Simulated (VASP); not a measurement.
# A single sheet of MgAl2S4: relaxation and electronic structure, part 2 of 2

Aim: model a single sheet of MgAl2S4 by a slab and find how far its highest filled level lies below the vacuum.

VASP 6.6.1; PBEsol; plane waves and PAW (S, Al, Mg).

So far. Step 2 (Relaxing the slab): The run ended after 6 ionic steps, 0.005 eV below its first step, once the forces on the free atoms met EDIFFG = -0.03.

### Step 3. Potential and states of the slab

A static run writes the electrostatic potential without exchange and correlation (LVHAR), which is flat in the vacuum and gives the level to count from. The dipole correction cancels the field that unlike faces would set up across the vacuum.

Input file INCAR:

```
SYSTEM = MgAl2S4
PREC = Normal
ENCUT = 300
EDIFF = 1E-06
NELM = 120
ISMEAR = 0
SIGMA = 0.05
LREAL = .FALSE.
ALGO = Fast
GGA = PS
NBANDS = 34
LORBIT = 11
LWAVE = .FALSE.
LCHARG = .TRUE.
IDIPOL = 3
LDIPOL = .TRUE.
DIPOL = 0.5 0.5 0.5
LVHAR = .TRUE.
LVACPOTAV = .TRUE.
LELF = .TRUE.
NEDOS = 1500
```

Input file POSCAR:

```
MgAl2S4
1.0
    3.7152318600      0.0000000000      0.0000000000
   -1.8576159300      3.2174851720      0.0000000000
    0.0000000000      0.0000000000     24.0383722454
S Al Mg
4 2 1
Direct
    0.6666666670      0.3333333330      0.6868666734
    0.3333333330      0.6666666670      0.5567691907
    0.0000000000      0.0000000000      0.4432308093
    0.6666666670      0.3333333330      0.3131333266
    0.3333333330      0.6666666670      0.6469076187
    0.0000000000      0.0000000000      0.3530923813
    0.6666666670      0.3333333330      0.5000000000
```

Input file KPOINTS:

```
Automatic mesh
0
Gamma
9 9 1
0 0 0
```

Input file KPOINTS_OPT:

```
Line mode
14
Line-mode
Reciprocal
  0.00000000   0.00000000   0.00000000 GAMMA
  0.50000000   0.00000000   0.00000000 M

  0.50000000   0.00000000   0.00000000 M
  0.33333333   0.33333333   0.00000000 K

  0.33333333   0.33333333   0.00000000 K
  0.00000000   0.00000000   0.00000000 GAMMA
```

The projector-augmented-wave data sets are S, Al and Mg (PBE family, release 64).

Command:

```
mpirun -np 4 vasp_std
```

The log of the run:

```text
[banner, memory and clock lines left out]
running    4 mpi-ranks, on    1 nodes
 distrk:  each k-point on    4 cores,    1 groups
 distr:  one band on    1 cores,    4 groups

 POSCAR found type information on POSCAR S AlMg
 POSCAR found :  3 types and       7 ions
 [... a notice as in an earlier step ...]

 LDA part: xc-table for (Slater+PW92), standard interpolation
|                                                                             |
|           W    W    AA    RRRRR   N    N  II  N    N   GGGG   !!!           |
|           W    W   A  A   R    R  NN   N  II  NN   N  G    G  !!!           |
|           W    W  A    A  R    R  N N  N  II  N N  N  G       !!!           |
|           W WW W  AAAAAA  RRRRR   N  N N  II  N  N N  G  GGG   !            |
|           WW  WW  A    A  R   R   N   NN  II  N   NN  G    G                |
|           W    W  A    A  R    R  N    N  II  N    N   GGGG   !!!           |
|                                                                             |
|     The number of bands has been changed from the values supplied in        |
|     The orbitals not found in the WAVECAR file will be initialized with     |
|     random numbers, which is usually adequate. For correlated               |
|     calculations, however, you should redo the groundstate calculation.     |
|     I found NBANDS = 34. Now, NBANDS = 36.                                  |
|                                                                             |

 POSCAR, INCAR and KPOINTS ok, starting setup
 FFT: planning ... GRIDC
 FFT: planning ... GRID_SOFT
 FFT: planning ... GRID
 WAVECAR not read
 entering main loop
       N       E                     dE             d eps       ncg     rms          rms(c)
DAV:   1     0.130104064676E+03    0.13010E+03   -0.79647E+03   864   0.443E+02
DAV:   2    -0.201930664267E+02   -0.15030E+03   -0.14052E+03  1212   0.119E+02
DAV:   3    -0.365923363919E+02   -0.16399E+02   -0.16193E+02  1064   0.403E+01
DAV:   4    -0.370314881370E+02   -0.43915E+00   -0.43868E+00  1172   0.781E+00
DAV:   5    -0.370443475339E+02   -0.12859E-01   -0.12858E-01  1140   0.132E+00    0.105E+01
RMM:   6    -0.357838034381E+02    0.12605E+01   -0.13479E+00   996   0.303E+00    0.726E+00
RMM:   7    -0.356303321929E+02    0.15347E+00   -0.12209E+00  1106   0.300E+00    0.244E+00
RMM:   8    -0.355803725967E+02    0.49960E-01   -0.21071E-01  1043   0.142E+00    0.411E-01
RMM:   9    -0.355789519200E+02    0.14207E-02   -0.96547E-03  1220   0.444E-01    0.276E-01
RMM:  10    -0.355792044124E+02   -0.25249E-03   -0.24427E-03  1189   0.187E-01    0.175E-01
RMM:  11    -0.355790818769E+02    0.12254E-03   -0.83974E-04  1121   0.109E-01    0.346E-02
RMM:  12    -0.355791194682E+02   -0.37591E-04   -0.17531E-04  1229   0.517E-02    0.445E-02
RMM:  13    -0.355791542156E+02   -0.34747E-04   -0.51726E-05  1218   0.264E-02    0.176E-02
RMM:  14    -0.355792174815E+02   -0.63266E-04   -0.14591E-05  1172   0.125E-02    0.102E-02
RMM:  15    -0.355792757663E+02   -0.58285E-04   -0.91316E-06  1135   0.838E-03    0.111E-02
RMM:  16    -0.355793364797E+02   -0.60713E-04   -0.60291E-06  1145   0.637E-03    0.463E-03
RMM:  17    -0.355793472267E+02   -0.10747E-04   -0.13547E-06  1045   0.338E-03    0.534E-03
RMM:  18    -0.355793487432E+02   -0.15165E-05   -0.42092E-07  1025   0.187E-03    0.124E-03
RMM:  19    -0.355793535985E+02   -0.48553E-05   -0.26883E-07  1001   0.142E-03    0.235E-03
RMM:  20    -0.355793561430E+02   -0.25445E-05   -0.41882E-08   857   0.747E-04    0.704E-04
RMM:  21    -0.355793583361E+02   -0.21931E-05   -0.17249E-08   809   0.657E-04    0.100E-03
RMM:  22    -0.355793595692E+02   -0.12331E-05   -0.39980E-09   751   0.591E-04    0.634E-04
RMM:  23    -0.355793597234E+02   -0.15426E-06   -0.39507E-09   688   0.573E-04
|                                                                             |
|           W    W    AA    RRRRR   N    N  II  N    N   GGGG   !!!           |
|           W    W   A  A   R    R  NN   N  II  NN   N  G    G  !!!           |
|           W    W  A    A  R    R  N N  N  II  N N  N  G       !!!           |
|           W WW W  AAAAAA  RRRRR   N  N N  II  N  N N  G  GGG   !            |
|           WW  WW  A    A  R   R   N   NN  II  N   NN  G    G                |
|           W    W  A    A  R    R  N    N  II  N    N   GGGG   !!!           |
|                                                                             |
|     Did not find any points to average over, which means that no vacuum     |
|     field-free region was found. Please increase the size of  your cell     |
|     in the dimension of the dipole correction to obtain accurate            |
|     workfunction values.                                                    |
|                                                                             |

   1 F= -.35579360E+02 E0= -.35579360E+02  d E =-.103171E-10
 Start KPOINTS_OPT (optional k-point list driver)
k-point batch [1-12\42]
       N       E                     dE             ncg
DAV:   1    -0.308337953103E+03   -0.36160E+04      864
DAV:   2    -0.203976032086E+04   -0.17314E+04     1176
DAV:   3    -0.224844609902E+04   -0.20869E+03     1072
DAV:   4    -0.225349422738E+04   -0.50481E+01     1176
DAV:   5    -0.225361740858E+04   -0.12318E+00     1120
DAV:   6    -0.225362324344E+04   -0.58349E-02     1216
DAV:   7    -0.225362352084E+04   -0.27740E-03     1140
DAV:   8    -0.225362353128E+04   -0.10440E-04     1120
DAV:   9    -0.225362353164E+04   -0.36032E-06      772
[...]
k-point batch [37-42\42]
       N       E                     dE             ncg
DAV:   1     0.364546726188E+04   -0.49163E+03      432
DAV:   2     0.273061854073E+04   -0.91485E+03      560
DAV:   3     0.261259085165E+04   -0.11803E+03      544
DAV:   4     0.260980374915E+04   -0.27871E+01      544
DAV:   5     0.260973395976E+04   -0.69789E-01      596
DAV:   6     0.260973091839E+04   -0.30414E-02      592
DAV:   7     0.260973085286E+04   -0.65522E-04      592
DAV:   8     0.260973084945E+04   -0.34184E-05      544
DAV:   9     0.260973084930E+04   -0.14210E-06      384
```

Elapsed: 49 s, on 4 MPI ranks of Intel Xeon Platinum 8488C (Sapphire Rapids), shared host; peak memory 0.6 GiB.

OUTCAR, selected parts (step 3):

```text
 Found     12 irreducible k-points:

   k-points           NKPTS =     12   k-points in BZ     NKDIM =     12   number of bands    NBANDS=     36

   NELECT =      32.0000    total number of electrons

 dipolmoment           0.000000      0.000000     -0.000003 electrons x Angstroem

 E-fermi :  -0.5617

 k-point     1 :       0.0000    0.0000    0.0000
  band No.  band energies     occupation
    ...
     12      -2.3062      2.00000
     13      -1.2046      2.00000
     14      -1.2046      2.00000
     15      -0.7740      2.00000
     16      -0.7740      2.00000
     17       1.2649      0.00000
     18       1.5003      0.00000
     19       3.6903      0.00000
     20       4.0133      0.00000
     21       4.0813      0.00000
    ...

 k-point     2 :       0.1111    0.0000    0.0000
  band No.  band energies     occupation
    ...
     12      -2.2990      2.00000
     13      -1.6845      2.00000
     14      -1.3380      2.00000
     15      -1.1897      2.00000
     16      -0.8125      2.00000
     17       1.8658      0.00000
     18       2.0647      0.00000
     19       3.6269      0.00000
     20       3.7218      0.00000
     21       4.1428      0.00000
    ...

  Total       -1.7186789     -1.7186789     -0.6726338     -0.0000000      0.0000000      0.0000000
  in kB       -9.5829187     -9.5829187     -3.7504356     -0.0000000      0.0000000      0.0000000
  external PRESSURE =      -7.6387576 kB  Pullay stress =       0.0000000 kB

 POSITION                                       TOTAL-FORCE (eV/Angst)
 -----------------------------------------------------------------------------------
      1.85762      1.07250     16.51116        -0.000000      0.000000     -0.028023
     -0.00000      2.14499     13.38383        -0.000000      0.000000     -0.019590
      0.00000      0.00000     10.65455         0.000000      0.000000      0.019590
      1.85762      1.07250      7.52722         0.000000      0.000000      0.028023
     -0.00000      2.14499     15.55061         0.000000     -0.000000     -0.017833
      0.00000      0.00000      8.48777        -0.000000      0.000000      0.017833
      1.85762      1.07250     12.01919         0.000000      0.000000      0.000000
 -----------------------------------------------------------------------------------
    total drift:                                0.000029     -0.000015      0.000018

  FREE ENERGIE OF THE ION-ELECTRON SYSTEM (eV)
  ---------------------------------------------------
  free  energy   TOTEN  =       -35.5793597234 eV

  energy  without entropy=      -35.5793597234  energy(sigma->0) =      -35.57935972

 vacuum level on the upper side and lower side of the slab         4.629         4.629

 total charge
# of ion       s       p       d       tot
------------------------------------------
    1        1.320   2.426   0.000   3.747
    2        1.312   2.496   0.000   3.807
    3        1.312   2.496   0.000   3.807
    4        1.320   2.426   0.000   3.747
    5        0.375   0.359   0.000   0.735
    6        0.375   0.359   0.000   0.735
    7        0.145   0.144   0.045   0.334
--------------------------------------------------
tot          6.160  10.707   0.045  16.911

[... 7 parts as in an earlier step ...]

[... 6 further parts left out ...]
```

Numbers from this step:

```yaml
electronic_cycles: 23
fermi_energy: -0.5617 eV
least_gap_on_mesh_and_path: 2.039 eV
least_direct_gap_on_mesh_and_path: 2.039 eV
dipole_moment: 0, 0, -3.00e-6 e·Å
vacuum_levels: 4.629, 4.629 eV
ionisation_potentials_of_the_upper_and_lower_face: 5.403, 5.403 eV
electron_affinities_of_the_upper_and_lower_face: 3.364, 3.364 eV
```

Electronic bands along the path, in eV, zero at the valence-band top; v1 is the highest filled band, c1 the lowest empty one:

```tsv
point	v4	v3	v2	v1	c1	c2	c3	c4
Γ	-0.43	-0.43	0.00	0.00	2.04	2.27	4.46	4.79
0.46 of the way	-1.59	-1.17	-0.87	-0.18	2.91	2.99	4.25	4.66
M	-2.07	-1.69	-1.30	-0.47	2.06	2.12	3.27	3.77
0.46 of the way	-2.00	-1.96	-1.55	-0.95	2.93	3.18	3.75	4.08
K	-2.21	-1.81	-1.81	-1.48	3.60	3.60	4.67	4.67
0.46 of the way	-1.78	-1.74	-1.04	-0.67	3.80	3.81	4.23	4.30
Γ	-0.43	-0.43	0.00	0.00	2.04	2.27	4.46	4.79
```

Of the projections kept (S, Al, Mg), the largest for each band there; the rest of the weight can lie on other orbitals:

```tsv
point	v4	v3	v2	v1	c1	c2	c3	c4
Γ	S 0.97	S 0.97	S 0.96	S 0.96	S 0.55	S 0.55	S 0.60	S 0.68
M	S 0.94	S 0.92	S 0.94	S 0.98	Al 0.58	Al 0.65	S 0.46	S 0.56
K	S 0.92	S 0.91	S 0.91	S 0.95	S 0.55	S 0.55	S 0.58	S 0.58
Γ	S 0.97	S 0.97	S 0.96	S 0.96	S 0.55	S 0.55	S 0.60	S 0.68
```

The density of states has structure finer than the step of the table below, so its rows give means over 1 eV, whole bins alone (the curve runs from -12.0 to 10.0 eV). Peaks (eV: height): total -11.3: 13.9, -3.7: 12.9, -3.3: 12.4, 5.4: 12.8; S s -12.0: 1.93, -11.5: 4.50, -11.3: 8.98; S p -3.7: 4.89, -3.3: 4.72, -2.7: 3.97, -2.1: 5.03; Al s -6.3: 0.780, -6.1: 1.36, 3.4: 0.758, 4.2: 0.698; Al p 5.4: 0.76, 5.9: 0.666, 6.1: 1.08, 6.5: 0.734.

Density of states against energy, zero at the valence-band top; means over each step; values in states/eV/cell:

```tsv
energy (eV)	total	S s	S p	Al s	Al p	Mg s	Mg p
-11	1.96	1.26	0.00740	0.0259	0.0200	0.00111	0.00460
-10	0	0	0	0	0	0	0
-9	0	0	0	0	0	0	0
-8	0	0	0	0	0	0	0
-7	0	0	0	0	0	0	0
-6	2.74	0.0746	0.751	0.382	0.0393	0.00638	0.00320
-5	1.44	0.0654	0.432	0.125	0.0377	0.0104	0.00211
-4	5.06	0.0678	1.83	0.0630	0.221	0.0583	0.0229
-3	5.07	0.0725	2.13	0.0267	0.211	0.0274	0.0132
-2	5.11	0.0326	2.36	0.0252	0.104	0.0231	0.0475
-1	3.45	0.0140	1.69	0.00438	0.0214	0.00398	0.0357
0	1.16	0.00248	0.623	3.9e-5	0.00541	7.5e-4	0.00672
1	0	0	0	0	0	0	0
2	0.543	0.0302	0.0177	0.0414	0.0372	0.00373	9.5e-4
3	2.87	0.158	0.259	0.228	0.169	0.0211	0.00835
4	3.78	0.114	0.571	0.351	0.143	0.0239	0.0172
5	4.80	0.134	0.378	0.111	0.357	0.101	0.0226
6	6.06	0.102	0.432	0.0354	0.395	0.0836	0.0554
7	6.51	0.0690	0.559	0.0338	0.288	0.0668	0.0557
8	6.01	0.0600	0.407	0.0392	0.137	0.0406	0.0987
9	5.99	0.0700	0.498	0.0202	0.164	0.0538	0.121
```

Zero at the Fermi level. Planar average of the electrostatic potential against height:

```tsv
height (Å)	planar average of the electrostatic potential (eV)
0.0	5.19
0.5	5.19
1.0	5.19
1.5	5.19
2.0	5.19
2.5	5.19
3.0	5.19
3.5	5.19
4.0	5.19
4.5	5.19
5.0	5.18
5.5	5.12
6.0	4.84
6.5	3.48
7.0	-3.08
7.5	-11.6
8.0	-11.5
8.5	-10.5
9.0	-3.46
9.5	2.16
10.0	0.658
10.5	-7.41
11.0	-6.35
11.5	-2.04
12.0	-2.81
12.5	-2.07
13.0	-5.89
13.5	-7.74
14.0	0.0638
14.5	2.33
15.0	-2.80
15.5	-10.3
16.0	-11.4
16.5	-11.8
17.0	-3.92
17.5	3.28
18.0	4.79
18.5	5.11
19.0	5.18
19.5	5.19
20.0	5.19
20.5	5.19
21.0	5.19
21.5	5.19
22.0	5.19
22.5	5.19
23.0	5.19
23.5	5.19
```

Density of states in the PAW spheres, an atom over height of the layer and energy from the Fermi level.

Ten even steps from '0' (0.00 states/eV) to '9' (1.00 states/eV), each cell a mean:
```
0000000
0000000
0040400
0080800
0060600
2080802
4090904
5060605
6010106
7010107
9130319
8151518
3141413
3110113
0000000
1110111
2110112
5300035
1000001
0000000
0000000
0000000
```
Columns: height of the layer (Å) from 7.5 to 16.5 (not evenly spaced); rows upwards: energy from the Fermi level (eV) from -7.9 to 0.5.

Valence density in the ca plane at fractional y = 0.333, with atoms of S and Mg within 0.2 Å of it. It is the smooth field of the valence electrons, not physical close to the nuclei.

Values in units of 1e-1 e/Å³, 6 rows by 16 columns, each cell a mean:
```
0.0 0.0 0.1 2.7 7.4 2.8 0.7 1.4 0.9 1.1 1.2 0.7 4.0 7.1 1.5 0.1
0.0 0.0 0.3 6.1 7.4 4.6 0.4 0.6 0.4 0.5 0.5 0.6 6.6 7.6 3.8 0.1
0.0 0.0 0.2 5.2 8.9 4.1 0.5 0.7 0.5 0.6 0.7 0.6 6.2 8.9 3.2 0.1
0.0 0.0 0.1 1.7 5.1 2.2 0.9 1.8 1.2 1.4 1.7 0.9 3.0 4.8 1.0 0.1
0.0 0.0 0.0 0.4 1.4 1.2 1.5 3.3 1.7 2.2 3.1 1.2 1.3 1.1 0.2 0.0
0.0 0.0 0.0 0.5 1.8 1.4 1.4 3.0 1.6 2.0 2.7 1.1 1.6 1.6 0.3 0.0
```
Columns run along c (16.0 Å, from fractional 0.14 to 0.80 of the cell), rows up along a (3.7 Å). Atoms in or near the plane, at fractional coordinates: S at (0.69, 0.67), S at (0.31, 0.67), Mg at (0.50, 0.67).

ELF in the ca plane at fractional y = 0.333, with atoms of S and Mg within 0.2 Å of it. It is the smooth field of the valence electrons, not physical close to the nuclei.

Ten even steps from '0' (0.00) to '9' (0.93), each cell a mean:
```
00000013678889862123565312465421147898887433
00000145899888873001233100232100158888998742
00000257999746873000010000000000158855999852
00000156999746873000010000011000158855999863
00000156899888873001122100222100158888999741
00000023578888862123565312465431147888886433
00000001235667642246787412677653235776543100
00000000001123322467887412688765322332100000
00000000001123322467887412688765322332100000
00000010134567642246787412688753225666532110
```
Columns run along c (16.0 Å, from fractional 0.14 to 0.80 of the cell), rows up along a (3.7 Å). Atoms in or near the plane, at fractional coordinates: S at (0.69, 0.67), S at (0.31, 0.67), Mg at (0.50, 0.67).

Electrostatic potential energy in the ca plane at fractional y = 0.333, with atoms of S and Mg within 0.2 Å of it. With pseudopotentials it is smooth inside the atoms' cores, unlike the true potential.

Values in eV, 6 rows by 16 columns, each cell a mean:
```
  5   5   5  -1 -18  -1   3   2  -7  -5   3   3  -4 -17   2   5
  5   5   4 -15 -63  -8   4   1 -19 -15   3   4 -21 -62  -3   5
  5   5   4 -11 -55  -5   4   1 -17 -12   3   4 -16 -53  -1   5
  5   5   5   2  -7  -1   3   2  -3  -2   3   2  -3  -6   3   5
  5   5   4   3  -1  -4   1   0   2   2   1   0  -5   1   4   5
  5   5   4   3  -1  -3   2   1   1   1   1   1  -4   0   4   5
```
Columns run along c (16.0 Å, from fractional 0.14 to 0.80 of the cell; values clipped at the 3rd and 97th percentile), rows up along a (3.7 Å). Atoms in or near the plane, at fractional coordinates: S at (0.69, 0.67), S at (0.31, 0.67), Mg at (0.50, 0.67).

The map of layer states is cut here 0.5 eV above the Fermi level, so it leaves out the states above that.

The vacuum level lies 5.40 eV above the highest filled level at the upper face; both faces agree, as the slab has next to no dipole.

The program found no field-free point at its default tolerance, but its printed level agrees with the flat part of the planar average.

### Step 4. Putting the energies together

This step: slab, PBEsol; plane waves and PAW (VASP 6.6.1).

No new run; the numbers come from the runs before.

This step gave:

```
ionisation potential at the upper face : 5.403 eV
```

### Step 5. What came out

| Property | Result |
| --- | --- |
| ionisation potential of the clean slab | 5.40 eV |

The ionisation potential is 5.40 eV at both faces. The atom that ends on top (S) moved inwards by 0.03 Å, counted from the mean of all atoms. Semilocal band edges put the ionisation potential too low and the gap too small. The cell in the plane was kept as given and was not relaxed here. The slab has a gap, so the level below the vacuum is counted from the highest filled level.

[Lines on the potential files, build, host, timing and source positions are cut from VASP's logs without a mark.]

[Logs are printed without paths, hosts, clocks, repeated set-up lines and the standing remarks that a program may print on its own settings, such as how far it seeks lower states.]

[Hosts, paths, dates, database ids (printed as entryN), source tags and the programs' standing remarks are cut or masked in the printed files.]

[Runs that stopped without an error message from VASP are left out.]

[In band tables of VASP the shares of atoms and orbitals are scaled to a sum of 1 inside the atoms' spheres.]
